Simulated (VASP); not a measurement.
# BaSr in VASP: notebook

BaSr is run at these levels: PBE; tasks: single point.

All numbers are computed with VASP 6.6.1; they aren't measurements. Logs are shortened: lines on timing, memory, paths and dates and some standing lists are left out, and cuts for length are marked.

### 1 The cell of the first run

It takes space group P-6m2 (No. 187, hexagonal). The conventional cell has a = 3.891 Å, b = 3.891 Å, c = 5.185 Å, α = 90.00°, β = 90.00°, γ = 120.00°. Within 4.5 Å of Ba (site symmetry -6m2) lie 6 Sr at 3.43 Å and 6 Ba at 3.89 Å. Within 4.5 Å of Sr (site symmetry -6m2) lie 6 Ba at 3.43 Å and 6 Sr at 3.89 Å.

### 2 Single point, PBE (33.99 Å³/atom)

INCAR

```
PREC = Accurate ; ENCUT = 500
EDIFF = 1E-6 ; ISMEAR = -1
SIGMA = 0.05 ; LREAL = False
LASPH = True ; NELM = 120
ALGO = Normal ; ISIF = 2
LWAVE = False ; LCHARG = False
GGA = PE ; NBANDS = 17
GGA_COMPAT = False
```

KPOINTS

```
regular mesh
0
Gamma
  8 8 5
```

POSCAR

```
BaSr
1.0
    3.8907087728      0.0000000000      0.0000000000
   -1.9453543815      3.3694526371      0.0000000000
    0.0000000000      0.0000000000      5.1851166651
Ba Sr
1 1
Direct
    0.6666666700      0.3333333300      0.5000000000
    0.0000000000      0.0000000000      0.0000000000
```

Potentials or basis: VASP PAW PBE potentials, release 64 (Ba_sv, Sr_sv).

Started as:

```console
$ cat potpaw_PBE.64/Ba_sv/POTCAR potpaw_PBE.64/Sr_sv/POTCAR > POTCAR
$ mpirun -np 1 vasp_std > vasp.out
```

OUTCAR:

```text
PREC = Accurate
   ENCUT = 500
   EDIFF = 1E-6
   ISMEAR = -1
   LREAL = False
   LASPH = True
   NELM = 120
   ISIF = 2
   GGA = PE

 ion  position               nearest neighbor table
   1  0.667  0.333  0.500-   2 3.43   2 3.43   2 3.43   2 3.43   2 3.43   2 3.43
   2  0.000  0.000  0.000-   1 3.43   1 3.43   1 3.43   1 3.43   1 3.43   1 3.43

  LATTYP: Found a hexagonal cell.
 ALAT       =     3.8907087728
 C/A-ratio  =     1.3326920538

  Lattice vectors:

 A1 = (   3.8907087728,   0.0000000000,   0.0000000000)
 A2 = (  -1.9453543815,   3.3694526371,   0.0000000000)
 A3 = (   0.0000000000,   0.0000000000,   5.1851166651)

Analysis of symmetry for initial positions (statically):
=====================================================================
 Subroutine PRICEL returns:
 Original cell was already a primitive cell.

 Routine SETGRP: Setting up the symmetry group for a
 hexagonal supercell.

 Subroutine GETGRP returns: Found 12 space group operations
 (whereof 12 operations were pure point group operations)
 out of a pool of 24 trial point group operations.

The static configuration has the point symmetry D_3h.

Analysis of symmetry for dynamics (positions and initial velocities):
=====================================================================
 Subroutine PRICEL returns:
 Original cell was already a primitive cell.

 Routine SETGRP: Setting up the symmetry group for a
 hexagonal supercell.

 Subroutine GETGRP returns: Found 12 space group operations
 (whereof 12 operations were pure point group operations)
 out of a pool of 24 trial point group operations.

The dynamic configuration has the point symmetry D_3h.

 Subroutine INISYM returns: Found 12 space group operations
 (whereof 12 operations are pure point group operations),
 and found     1 'primitive' translations

----------------------------------------------------------------------------------------

                                     Primitive cell

  volume of cell :      67.9746

  direct lattice vectors                    reciprocal lattice vectors
     3.890708773  0.000000000  0.000000000     0.257022578  0.148392054  0.000000000
    -1.945354382  3.369452637  0.000000000     0.000000000  0.296784109  0.000000000
     0.000000000  0.000000000  5.185116665     0.000000000  0.000000000  0.192859691

  length of vectors
     3.890708773  3.890708771  5.185116665     0.296784109  0.296784109  0.192859691

  position of ions in fractional coordinates (direct lattice)
     0.666666670  0.333333330  0.500000000
     0.000000000  0.000000000  0.000000000

  ion indices of the primitive-cell ions
   primitive index   ion index
                 1           1
                 2           2

----------------------------------------------------------------------------------------

 KPOINTS: regular mesh

Automatic generation of k-mesh.
 Grid dimensions read from file:
 generate k-points for:    8    8    5

 Generating k-lattice:

  Cartesian coordinates                     Fractional coordinates (reciprocal lattice)
     0.032127822  0.018549007  0.000000000     0.125000000 -0.000000000  0.000000000
     0.000000000  0.037098014  0.000000000     0.000000000  0.125000000  0.000000000
     0.000000000  0.000000000  0.038571938     0.000000000  0.000000000  0.200000000

  Length of vectors
     0.037098014  0.037098014  0.038571938

  Shift w.r.t. Gamma in fractional coordinates (k-lattice)
     0.000000000  0.000000000  0.000000000

 Subroutine IBZKPT returns following result:
 ===========================================

 Found     30 irreducible k-points:

 Following reciprocal coordinates:
            Coordinates               Weight
  0.000000  0.000000  0.000000      1.000000
  0.125000  0.000000  0.000000      6.000000
  0.250000  0.000000  0.000000      6.000000
  0.375000  0.000000  0.000000      6.000000
  0.500000  0.000000  0.000000      3.000000
  0.125000  0.125000  0.000000      6.000000
[... 16 lines left out ...]
  0.250000  0.000000  0.400000     12.000000
  0.375000  0.000000  0.400000     12.000000
 [... further k-points ...]
   k-points           NKPTS =     30   k-points in BZ     NKDIM =     30   number of bands    NBANDS=     17
   number of dos      NEDOS =    301   number of ions     NIONS =      2
   total plane-waves  NPLWV =  31360
   dimension x,y,z NGX =    28 NGY =   28 NGZ =   40
   dimension x,y,z NGXF=    56 NGYF=   56 NGZF=   80
   ions per type =               1   1
   NGX,Y,Z   is equivalent  to a cutoff of  11.96, 11.96, 12.82 a.u.
   NGXF,Y,Z  is equivalent  to a cutoff of  23.93, 23.93, 25.65 a.u.
 SYSTEM =  unknown system
   PREC   = accura    normal or accurate (medium, high low for compatibility)
   ISTART =      0    job   : 0-new  1-cont  2-samecut
   ICHARG =      2    charge: 1-file 2-atom 10-const
   ISPIN  =      1    spin polarized calculation?
   LNONCOLLINEAR =      F non collinear calculations
   LSORBIT =      F    spin-orbit coupling
   LASPH  =      T    aspherical Exc in radial PAW
   ENCUT  =  500.0 eV  36.75 Ry    6.06 a.u.   7.09  7.09  9.45*2*pi/ulx,y,z
   NELM   =    120;   NELMIN=  2; NELMDL= -5     # of ELM steps
   EDIFF  = 0.1E-05   stopping-criterion for ELM
   LREAL  =      F    real-space projection
   EDIFFG = 0.1E-04   stopping-criterion for IOM
   NSW    =      0    number of steps for IOM
   IBRION =     -1    ionic relax: 0-MD 1-quasi-New 2-CG
   NFREE  =      0    steps in history (QN), initial steepest desc. (CG)
   ISIF   =      2    stress and relaxation
   ISYM   =      2    0-nonsym 1-usesym 2-fastsym
   POTIM  = 0.5000    time-step for ionic-motion
   TEBEG  =    0.0;   TEEND  =   0.0 temperature during run
   PSTRESS=    0.0 pullay stress
   NELECT =      20.0000    total number of electrons
   NUPDOWN=      -1.0000    fix difference up-down
   EMIN   =  10.00;   EMAX   =-10.00  energy-range for DOS
   EFERMI =   0.00;   METHOD = LEGACY
   ISMEAR =    -1;   SIGMA  =   0.05  broadening in eV -4-tet -1-fermi 0-gaus
   EFERMI_NEDOS =   21; number of points for ismear=-14 and -15
   IALGO  =     38    algorithm
   IMIX   =      4    mixing-type and parameters
     AMIX     =   0.40;   BMIX     =  1.00
     AMIX_MAG =   1.60;   BMIX_MAG =  1.00
  volume/ion in A,a.u.               =      33.99       229.36
  Fermi-wavevector in a.u.,A,eV,Ry     =   1.088853  2.057634 16.131082  1.185601
  Thomas-Fermi vector in A             =   2.225044
   LORBIT       =      0    0 simple, 1 ext, 2 COOP (PROOUT), +10 PAW based schemes
   GGA     = PE    functional components
   LHFCALC =     F    Hartree Fock is set to
   AEXX    =    0.0000 exact exchange contribution
   IVDW    =     0    specifies the selected vdW correction
   LEPSILON=     F    determine dielectric tensor
   LRPA    =     F    only Hartree local field effects (RPA)
 non-spin polarized calculation
  energy-cutoff  :      500.00
  volume of cell :       67.97
 maximum number of plane-waves:      1749
   NGX = 15   NGY = 15   NGZ = 19

 number of electron      20.0000001 magnetization

 Free energy of the ion-electron system (eV)
  ---------------------------------------------------
  ext. energy  EPLUGINS =         0.00000000
  ---------------------------------------------------
  free energy    TOTEN  =        -2.09821963 eV

  energy without entropy =       -2.08450323  energy(sigma->0) =       -2.09136143

 E-fermi :   3.9038     XC(G=0):  -9.3342

 val. band max:        3.8522791792   @ k =   0.3750   0.2500   0.0000
 cond. band min:       3.9428621763   @ k =   0.3750   0.2500   0.2000
 fundamental gap:      0.0905829971
 Fermi energy:         3.9037825180

 k-point     1 :       0.0000    0.0000    0.0000
  band No.  band energies     occupation
      1     -31.8997      2.00000
      2     -24.2678      2.00000
      3     -14.3062      2.00000
      4     -13.7666      2.00000
      5     -13.7666      2.00000
      6      -9.5349      2.00000
[... 9 lines left out ...]
     16       7.2757      0.00000
     17       7.8688      0.00000

 k-point     2 :       0.1250    0.0000    0.0000
  band No.  band energies     occupation
      1     -31.8941      2.00000
      2     -24.2476      2.00000
      3     -14.2810      2.00000
      4     -13.8276      2.00000
      5     -13.7826      2.00000
      6      -9.5472      2.00000
[... 9 lines left out ...]
     16       7.5893      0.00000
     17       7.6177      0.00000

 k-point     3 :       0.2500    0.0000    0.0000
  band No.  band energies     occupation
      1     -31.8808      2.00000
      2     -24.1982      2.00000
      3     -14.2190      2.00000
      4     -13.9717      2.00000
      5     -13.8209      2.00000
      6      -9.5915      2.00000
[... 9 lines left out ...]
     16       7.5949      0.00000
     17       8.4907      0.00000

 k-point     4 :       0.3750    0.0000    0.0000
  band No.  band energies     occupation
      1     -31.8673      2.00000
      2     -24.1479      2.00000
      3     -14.1554      2.00000
      4     -14.1115      2.00000
      5     -13.8588      2.00000
      6     -10.0054      2.00000
[... 9 lines left out ...]
     16       8.7495      0.00000
     17       9.8186      0.00000
[... 343 lines left out ...]
      1     -31.8920      2.00000
      2     -24.2611      2.00000
      3     -14.1550      2.00000
      4     -13.8345      2.00000
      5     -13.7746      2.00000
      6      -9.8329      2.00000
[... 9 lines left out ...]
     16       7.0838      0.00000
     17       9.3289      0.00000

 k-point    23 :       0.2500    0.0000    0.4000
  band No.  band energies     occupation
      1     -31.8792      2.00000
      2     -24.2052      2.00000
      3     -14.1700      2.00000
      4     -14.0053      2.00000
      5     -13.8099      2.00000
      6      -9.7187      2.00000
[... 9 lines left out ...]
     16       7.0230      0.00000
     17       9.2574      0.00000

 k-point    24 :       0.3750    0.0000    0.4000
  band No.  band energies     occupation
      1     -31.8663      2.00000
      2     -24.1480      2.00000
      3     -14.2002      2.00000
      4     -14.1546      2.00000
      5     -13.8448      2.00000
      6      -9.8898      2.00000
[... 9 lines left out ...]
     16       7.7683      0.00000
     17       9.7782      0.00000

 [... further k-points ...]

------------------------ aborting loop because EDIFF is reached ----------------------------------------

  FORCE on cell =-STRESS in cart. coord.  units (eV):
  Direction    XX          YY          ZZ          XY          YZ          ZX
  --------------------------------------------------------------------------------------
  -------------------------------------------------------------------------------------
  Total        3.9688180      3.9688180      6.0300475      0.0000000      0.0000000      0.0000000
  in kB       93.5459848     93.5459848    142.1296553      0.0000001      0.0000000      0.0000000
  external PRESSURE =     109.7405416 kB  Pullay stress =       0.0000000 kB

 VOLUME and BASIS-vectors are now :
 -----------------------------------------------------------------------------
  energy-cutoff  :      500.00
  volume of cell :       67.97
      direct lattice vectors                 reciprocal lattice vectors
     3.890708773  0.000000000  0.000000000     0.257022578  0.148392054  0.000000000
    -1.945354382  3.369452637  0.000000000     0.000000000  0.296784109  0.000000000
     0.000000000  0.000000000  5.185116665     0.000000000  0.000000000  0.192859691

 POSITION                                       TOTAL-FORCE (eV/Angst)
 -----------------------------------------------------------------------------------
      1.94535      1.12315      2.59256         0.000000      0.000000      0.000000
      0.00000      0.00000      0.00000         0.000000      0.000000      0.000000
 -----------------------------------------------------------------------------------
    total drift:                               -0.000011      0.000006      0.000000

  FREE ENERGIE OF THE ION-ELECTRON SYSTEM (eV)
  ---------------------------------------------------
  free  energy   TOTEN  =        -2.0982196259 eV

  energy  without entropy=       -2.0845032340  energy(sigma->0) =       -2.09136143
```

It took 18 s on 1 thread of Intel Xeon (Emerald Rapids), shared host; peak memory 0.2 GiB.

What came out:

| Item | Value |
| --- | --- |
| Free energy | -2.0982 eV |
| Pressure | 11.0 GPa |
| Band gap on the k mesh | zero (bands 10 and 11 overlap by 0.55 eV) |

Caveat: the cell stands under pressure; spin-orbit coupling is left out, which moves the levels of the heavy elements.

[end of part 1 of 2]

The gap in the log of VASP goes by the Fermi energy; the results here count the filled bands.